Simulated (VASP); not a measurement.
# SnSe: energy above the lowest point against volume scale, fitted and tested on a withheld row

The database entry behind the starting cell differs from later determinations by our own check (an axis about 0.9 % long against later determinations), so it need not match the best structure at ambient conditions.

System: SnSe, 4 Sn and 4 Se in the cell, space group Pnma. From the study “A VASP study of SnSe (PBE): structure first, properties next”.

Method: PBE; plane waves and PAW (Sn_d, Se) (VASP 6.6.1). Settings shared by all rows: PAW datasets (Sn_d, Se), PAW release PBE 64, 3×6×6 k-mesh, ENCUT 400 eV, ISMEAR 0, SIGMA 0.05 eV. Semilocal functionals usually underestimate gaps. The bonds form layers, and without a dispersion term the spacing between them, and what depends on it, is unreliable. No search among competing phases was made, and a listed structure need not be the one stable at ambient conditions. All values are for a static lattice at zero temperature.

Computed values, one withheld:

```csv
volume scale,energy above the lowest point (meV/atom)
0.94,17.01
0.96,7.39
0.98,1.85
1,0.00
1.02,?
1.04,5.88
1.06,12.97
```

Q: What energy above the lowest point should the row at volume scale = 1.02 hold? Fit a suitable law to the other rows.

**Law.** Energy against volume follows the Birch–Murnaghan form, which is a polynomial in the Eulerian strain: third order, a cubic in t = (V/1)^(−2/3) − 1. In symbols, E = c0 + c1 t + c2 t² + c3 t³, with energy above the lowest point in meV/atom.

**Fit.** Least squares on 6 rows gives c0 = 0.0012114, c1 = 10.5917, c2 = 9273.11 and c3 = 1589.31.

```csv
volume scale,t,computed,fit,computed − fit
0.94,0.042113,17.01,17.012,-0.002
0.96,0.027588,7.39,7.385,0.005
0.98,0.01356,1.85,1.854,-0.004
1,0,0.00,0.001,-0.001
1.04,-0.025808,5.88,5.877,0.003
1.06,-0.038101,12.97,12.971,-0.001
```

The slope vanishes at t = -5.71e-4, so the minimum lies at V = 1 × (1 + t)^(−3/2) = 1.001.

Shape and fractional positions are held, so this modulus can lie above that of a cell free to relax.

**Prediction.** At volume scale = 1.02, t = -0.013115, so the law predicts 1.454 meV/atom. The computed value is 1.45 meV/atom, within one unit of its last digit of the prediction. The row lies between fitted rows, so this is an interpolation. The miss is of the size of the rounding of the printed values.

Wall times in the study that this comes from, which may hold more runs than are used here (VASP, SCF, PBE, SnSe, 8 atoms, k-mesh 3×6×6, cutoff 400 eV): 7 runs, 67 to 83 s each, on 4 MPI ranks of AMD EPYC 7R43 (Zen 3), shared host.

[Lines on the potential files, build, host, timing and source positions are cut from VASP's logs without a mark.]

[Logs are printed without paths, hosts, clocks, repeated set-up lines and the standing remarks that a program may print on its own settings, such as how far it seeks lower states.]

[Hosts, paths, dates, database ids (printed as entryN), source tags and the programs' standing remarks are cut or masked in the printed files.]

[A measured line is paired with the nearest computed mode of its activity, which favours agreement.]

[In band tables of VASP the shares of atoms and orbitals are scaled to a sum of 1 inside the atoms' spheres.]
